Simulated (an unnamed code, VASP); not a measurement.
# Cross-check of Se between VASP and the unnamed code, part 2 of 3

Wanted: the spread between two codes on one cell, functional and k mesh.  The cell comes out of the VASP series on this material, whose earlier steps may have relaxed, scaled or displaced it; both programs get it as it stands.

VASP 6.6.1 and the unnamed code.

So far: Starting point; the unnamed code: zone-centre phonons, PBE.

## (3) VASP: zone-centre phonons, PBE

Level of this step: PBE; plane waves and PAW (Se) (VASP).

The same cell, functional and mesh now go to VASP, with its own data sets and cutoff.

Lines of VASP's logs that name or quote its potential files are left out.

INCAR

```
SYSTEM = Se
PREC = Accurate
ENCUT = 400
EDIFF = 1E-08
NELM = 100
ISMEAR = 0
SIGMA = 0.02
LREAL = .FALSE.
ALGO = Normal
GGA = PE
NBANDS = 15
LORBIT = 11
LWAVE = .FALSE.
LCHARG = .FALSE.
KPAR = 4
IBRION = 8
LEPSILON = .TRUE.
```

POSCAR

```
Se
1.0
    4.3551700620      0.0000000000      0.0000000000
   -2.1775850310      3.7716879110      0.0000000000
    0.0000000000      0.0000000000      4.9494500000
Se
3
Direct
    0.2329604053      0.0000000000      0.1666666670
    0.0000000000      0.2329604053      0.8333333330
    0.7670395947      0.7670395947      0.5000000000
```

KPOINTS

```
Automatic mesh
0
Gamma
10 10 8
0 0 0
```

The projector-augmented-wave data sets are Se (PBE family, release 64).

Command:

```bash
$ mpirun -np 4 vasp_std
```

Log:

```text
[banner, memory and clock lines left out]
running    4 mpi-ranks, on    1 nodes
 distrk:  each k-point on    1 cores,    4 groups
 distr:  one band on    1 cores,    1 groups

 POSCAR found type information on POSCAR Se
 POSCAR found :  1 types and       3 ions
 LDA part: xc-table for (Slater+PW92), standard interpolation
 POSCAR, INCAR and KPOINTS ok, starting setup
 FFT: planning ... GRIDC
 FFT: planning ... GRID_SOFT
 FFT: planning ... GRID
 WAVECAR not read
 entering main loop
       N       E                     dE             d eps       ncg     rms          rms(c)
DAV:   1     0.731850170660E+02    0.73185E+02   -0.62887E+03  2820   0.810E+02
DAV:   2    -0.592584621642E+01   -0.79111E+02   -0.75448E+02  3704   0.148E+02
DAV:   3    -0.105265923546E+02   -0.46007E+01   -0.45833E+01  3317   0.411E+01
DAV:   4    -0.105585736231E+02   -0.31981E-01   -0.31972E-01  3821   0.413E+00
DAV:   5    -0.105588080095E+02   -0.23439E-03   -0.23438E-03  3443   0.343E-01    0.670E+00
DAV:   6    -0.104917423504E+02    0.67066E-01   -0.38360E-02  3618   0.128E+00    0.412E+00
DAV:   7    -0.104695818902E+02    0.22160E-01   -0.75361E-02  3422   0.177E+00    0.200E-01
DAV:   8    -0.104689951207E+02    0.58677E-03   -0.89199E-03  3156   0.597E-01    0.106E-01
DAV:   9    -0.104691194195E+02   -0.12430E-03   -0.29721E-04  3940   0.116E-01    0.308E-02
DAV:  10    -0.104691537424E+02   -0.34323E-04   -0.50228E-05  3443   0.489E-02    0.752E-03
DAV:  11    -0.104691567921E+02   -0.30497E-05   -0.77497E-06  3870   0.171E-02    0.353E-03
DAV:  12    -0.104691566337E+02    0.15849E-06   -0.16393E-06  3625   0.832E-03    0.196E-03
DAV:  13    -0.104691566356E+02   -0.19738E-08   -0.25447E-07  3912   0.295E-03    0.444E-04
DAV:  14    -0.104691566454E+02   -0.97284E-08   -0.18742E-08  3347   0.873E-04
   1 F= -.10469157E+02 E0= -.10469157E+02  d E =-.121589E-32
 Linear response reoptimize wavefunctions to high precision
DAV:   1    -0.104691566596E+02   -0.14201E-07   -0.96439E-10  3083   0.192E-04
DAV:   2    -0.104691566595E+02    0.52296E-11   -0.89403E-11  2173   0.642E-05
 Linear response G [H, r] |phi>, progress :
  Direction:   1
       N       E                     dE             d eps       ncg     rms
RMM:   1    -0.838557582360E+02   -0.83856E+02    0.14102E+02  7204   0.747E+01
RMM:   2    -0.770296009485E+02    0.68262E+01   -0.11618E+01  4765   0.205E+01
RMM:   3    -0.771593592060E+02   -0.12976E+00   -0.20142E-01  4898   0.227E+00
RMM:   4    -0.771605813368E+02   -0.12221E-02   -0.55015E-03  5053   0.370E-01
RMM:   5    -0.771606209002E+02   -0.39563E-04   -0.20559E-04  5052   0.554E-02
RMM:   6    -0.771606162017E+02    0.46985E-05   -0.34824E-06  5131   0.105E-02
RMM:   7    -0.771606169539E+02   -0.75217E-06   -0.43887E-06  5077   0.202E-03
RMM:   8    -0.771606167401E+02    0.21380E-06   -0.36038E-07  4648   0.656E-04
RMM:   9    -0.771606167460E+02   -0.59403E-08    0.52888E-06  3761   0.402E-04
RMM:  10    -0.771606167339E+02    0.12090E-07    0.45609E-05  3086   0.366E-04
RMM:  11    -0.771606166580E+02    0.75980E-07    0.24684E-05  2826   0.365E-04
RMM:  12    -0.771606166444E+02    0.13612E-07   -0.53208E-06  2423   0.364E-04
RMM:  13    -0.771606166809E+02   -0.36556E-07    0.56799E-06  2156   0.364E-04
 Linear response G [H, r] |phi>, progress :
  Direction:   2
       N       E                     dE             d eps       ncg     rms
RMM:   1    -0.777760924984E+02   -0.77776E+02    0.17112E+02  7134   0.739E+01
RMM:   2    -0.723172342857E+02    0.54589E+01   -0.10558E+01  4800   0.197E+01
RMM:   3    -0.724458232121E+02   -0.12859E+00   -0.17721E-01  4949   0.216E+00
RMM:   4    -0.724472236939E+02   -0.14005E-02   -0.51233E-03  5058   0.358E-01
RMM:   5    -0.724472553690E+02   -0.31675E-04   -0.17916E-04  5073   0.545E-02
RMM:   6    -0.724472530952E+02    0.22738E-05   -0.11036E-05  5118   0.105E-02
RMM:   7    -0.724472526210E+02    0.47420E-06   -0.21398E-07  5053   0.207E-03
RMM:   8    -0.724472524236E+02    0.19733E-06    0.22835E-06  4658   0.702E-04
RMM:   9    -0.724472525461E+02   -0.12247E-06    0.36389E-06  3681   0.437E-04
RMM:  10    -0.724472525306E+02    0.15501E-07    0.12961E-05  3115   0.403E-04
RMM:  11    -0.724472524696E+02    0.60984E-07    0.14188E-05  2813   0.401E-04
RMM:  12    -0.724472525454E+02   -0.75806E-07    0.31490E-06  2426   0.403E-04
 Linear response G [H, r] |phi>, progress :
  Direction:   3
       N       E                     dE             d eps       ncg     rms
RMM:   1    -0.955706806844E+02   -0.95571E+02   -0.47585E+01  7278   0.715E+01
RMM:   2    -0.744248756768E+02    0.21146E+02   -0.14617E+01  4783   0.213E+01
RMM:   3    -0.743975031430E+02    0.27373E-01   -0.27072E-01  4830   0.242E+00
RMM:   4    -0.743960626383E+02    0.14405E-02   -0.80593E-03  5023   0.398E-01
RMM:   5    -0.743959001813E+02    0.16246E-03   -0.31870E-04  5053   0.593E-02
RMM:   6    -0.743959006571E+02   -0.47580E-06   -0.16176E-04  5097   0.113E-02
[...]
Linear response to external field (no local field effect), progress :
  Direction:   3
       N       E                     dE             d eps       ncg     rms          rms(c)
RMM:   1    -0.328315710839E+01   -0.32832E+01   -0.21568E+01  6208   0.595E+00
RMM:   2    -0.351057282142E+01   -0.22742E+00   -0.79921E-02  4830   0.128E+00
[...]
RMM:   6    -0.231050578838E+01   -0.21268E-01   -0.73435E-04 20995   0.177E-01    0.359E-02
RMM:   7    -0.231204280423E+01   -0.15370E-02   -0.47903E-05 21794   0.398E-02    0.141E-02
RMM:   8    -0.231345273675E+01   -0.14099E-02   -0.20869E-05 20210   0.229E-02    0.199E-03
RMM:   9    -0.231360228858E+01   -0.14955E-03   -0.39428E-06 22525   0.388E-03    0.105E-03
RMM:  10    -0.231365954539E+01   -0.57257E-04   -0.54357E-07 21452   0.179E-03    0.265E-04
RMM:  11    -0.231365876618E+01    0.77922E-06    0.45308E-06 22265   0.508E-04    0.780E-05
RMM:  12    -0.231366249904E+01   -0.37329E-05    0.78712E-07 19750   0.160E-04    0.265E-05
RMM:  13    -0.231366232022E+01    0.17882E-06    0.14471E-06 14957   0.818E-05    0.614E-06
 change of polarisation eV/A/(eV/A) component  2 :    -0.000     4.337     0.000
 dielectric tensor                  component  2 :    -0.000    10.653     0.001
 Linear response to external field, progress :
  Direction:   3
       N       E                     dE             d eps       ncg     rms          rms(c)
RMM:   1    -0.328314160147E+01   -0.32831E+01   -0.21568E+01  9109   0.595E+00
RMM:   2    -0.351057242763E+01   -0.22743E+00   -0.79903E-02  7100   0.128E+00    0.309E+00
RMM:   3    -0.335159796957E+01    0.15897E+00   -0.13846E-01  7149   0.191E+00    0.154E+00
RMM:   4    -0.343776827041E+01   -0.86170E-01   -0.99097E-02  7132   0.169E+00    0.265E-01
RMM:   5    -0.347626206239E+01   -0.38494E-01   -0.34133E-03  7175   0.381E-01    0.512E-02
RMM:   6    -0.347798317817E+01   -0.17211E-02   -0.44325E-05  7171   0.447E-02    0.344E-02
RMM:   7    -0.348129717202E+01   -0.33140E-02   -0.50841E-05  7124   0.499E-02    0.350E-03
RMM:   8    -0.348143219003E+01   -0.13502E-03    0.39299E-07  7595   0.510E-03    0.199E-03
RMM:   9    -0.348152149817E+01   -0.89308E-04    0.45972E-06  7118   0.375E-03    0.302E-04
RMM:  10    -0.348151393231E+01    0.75659E-05    0.17472E-06  7677   0.591E-04    0.138E-04
RMM:  11    -0.348151517999E+01   -0.12477E-05   -0.85365E-07  6643   0.304E-04    0.253E-05
RMM:  12    -0.348151421532E+01    0.96467E-06    0.63716E-08  5430   0.766E-05    0.146E-05
RMM:  13    -0.348151330245E+01    0.91287E-06   -0.37524E-09  3242   0.546E-05    0.336E-06
 change of polarisation eV/A/(eV/A) component  3 :     0.022    -0.449     6.516
 dielectric tensor                  component  3 :     0.049    -0.999    15.503
 Linear response DOF=           3
 Linear response progress:
  Degree of freedom:   1/  3
       N       E                     dE             d eps       ncg     rms          rms(c)
RMM:   1    -0.830177054087E-01   -0.83018E-01    0.40528E-02 15373   0.153E+00
RMM:   2    -0.800899561512E-01    0.29277E-02   -0.27132E-03 10734   0.312E-01    0.115E-01
RMM:   3    -0.799893407069E-01    0.10062E-03   -0.57570E-05 11790   0.465E-02    0.680E-02
RMM:   4    -0.799351081755E-01    0.54233E-04   -0.45075E-05 11863   0.421E-02    0.121E-02
RMM:   5    -0.799282985898E-01    0.68096E-05   -0.33871E-07 12147   0.557E-03    0.363E-03
RMM:   6    -0.799229088823E-01    0.53897E-05   -0.47186E-07 12054   0.287E-03    0.461E-04
RMM:   7    -0.799227118035E-01    0.19708E-06   -0.44933E-08 12326   0.607E-04    0.150E-04
RMM:   8    -0.799226593622E-01    0.52441E-07   -0.95623E-09 12208   0.208E-04    0.399E-05
RMM:   9    -0.799227135681E-01   -0.54206E-07   -0.42431E-09 12287   0.702E-05    0.189E-05
RMM:  10    -0.799227406427E-01   -0.27075E-07   -0.31939E-09 11897   0.361E-05    0.471E-06
RMM:  11    -0.799227420820E-01   -0.14393E-08   -0.27959E-09 12362   0.186E-05    0.122E-06
 first order change of Fermi-energy   0.50034E+00
 force on displaced ion       1 direction 1 :  -6.803   0.000   0.000
 Born effective charge ion    1 direction 1 :   1.073   0.000   0.000
 Linear response progress:
  Degree of freedom:   2/  3
       N       E                     dE             d eps       ncg     rms          rms(c)
RMM:   1    -0.855477435566E-01   -0.85548E-01    0.35988E-02 27411   0.151E+00
RMM:   2    -0.830998108028E-01    0.24479E-02   -0.27517E-03 19227   0.304E-01    0.880E-02
RMM:   3    -0.829319124588E-01    0.16790E-03   -0.10139E-04 21065   0.531E-02    0.498E-02
RMM:   4    -0.828984198976E-01    0.33493E-04   -0.62998E-05 21404   0.441E-02    0.872E-03
RMM:   5    -0.829287422289E-01   -0.30322E-04   -0.26047E-07 21574   0.718E-03    0.325E-03
RMM:   6    -0.829493492750E-01   -0.20607E-04   -0.62142E-07 21390   0.377E-03    0.785E-04
RMM:   7    -0.829498216776E-01   -0.47240E-06   -0.25975E-08 22035   0.876E-04    0.327E-04
RMM:   8    -0.829495173225E-01    0.30436E-06    0.14327E-07 21096   0.535E-04    0.838E-05
RMM:   9    -0.829494139714E-01    0.10335E-06    0.88287E-08 20680   0.165E-04    0.171E-05
RMM:  10    -0.829494056390E-01    0.83325E-08    0.50217E-08 22183   0.565E-05    0.877E-06
 first order change of Fermi-energy  -0.10216E-01
 force on displaced ion       1 direction 2 :   0.004  -3.363   1.529
 Born effective charge ion    1 direction 2 :  -0.000  -1.069  -0.975
 Linear response progress:
  Degree of freedom:   3/  3
       N       E                     dE             d eps       ncg     rms          rms(c)
RMM:   1    -0.914651928261E-01   -0.91465E-01    0.39895E-02 28622   0.158E+00
RMM:   2    -0.864391486126E-01    0.50260E-02   -0.38475E-03 19154   0.368E-01    0.137E-01
RMM:   3    -0.863239812343E-01    0.11517E-03   -0.23215E-04 21113   0.698E-02    0.749E-02
RMM:   4    -0.863172897791E-01    0.66915E-05   -0.23701E-05 21327   0.273E-02    0.338E-02
RMM:   5    -0.863294580487E-01   -0.12168E-04   -0.10327E-05 21165   0.184E-02    0.460E-03
RMM:   6    -0.863150945947E-01    0.14363E-04   -0.30239E-07 21463   0.493E-03    0.102E-03
RMM:   7    -0.863164836981E-01   -0.13891E-05    0.19519E-07 22129   0.115E-03    0.356E-04
RMM:   8    -0.863182251670E-01   -0.17415E-05    0.13045E-08 21041   0.635E-04    0.112E-04
RMM:   9    -0.863182707045E-01   -0.45538E-07    0.55105E-08 21068   0.202E-04    0.256E-05
RMM:  10    -0.863183057641E-01   -0.35060E-07   -0.15429E-08 22209   0.622E-05    0.982E-06
RMM:  11    -0.863183547191E-01   -0.48955E-07    0.34597E-09 21970   0.288E-05    0.230E-06
RMM:  12    -0.863183494669E-01    0.52522E-08    0.49052E-10 21538   0.128E-05    0.130E-06
 first order change of Fermi-energy  -0.21673E-01
 force on displaced ion       1 direction 3 :  -0.003   1.529  -8.153
 Born effective charge ion    1 direction 3 :   0.000  -0.551  -0.000
 Born effective charges drift removed
 Linear response finished
```

Hardware: 4 MPI ranks of Intel Xeon 6975P-C (Granite Rapids), shared host.

[end of part 2 of 3]

[Lines on the potential files, build, host, timing and source positions are cut from VASP's logs without a mark.]

[Logs are printed without paths, hosts, clocks, repeated set-up lines and the standing remarks that a program may print on its own settings, such as how far it seeks lower states.]

[Hosts, paths, dates, database ids (printed as entryN), source tags and the programs' standing remarks are cut or masked in the printed files.]
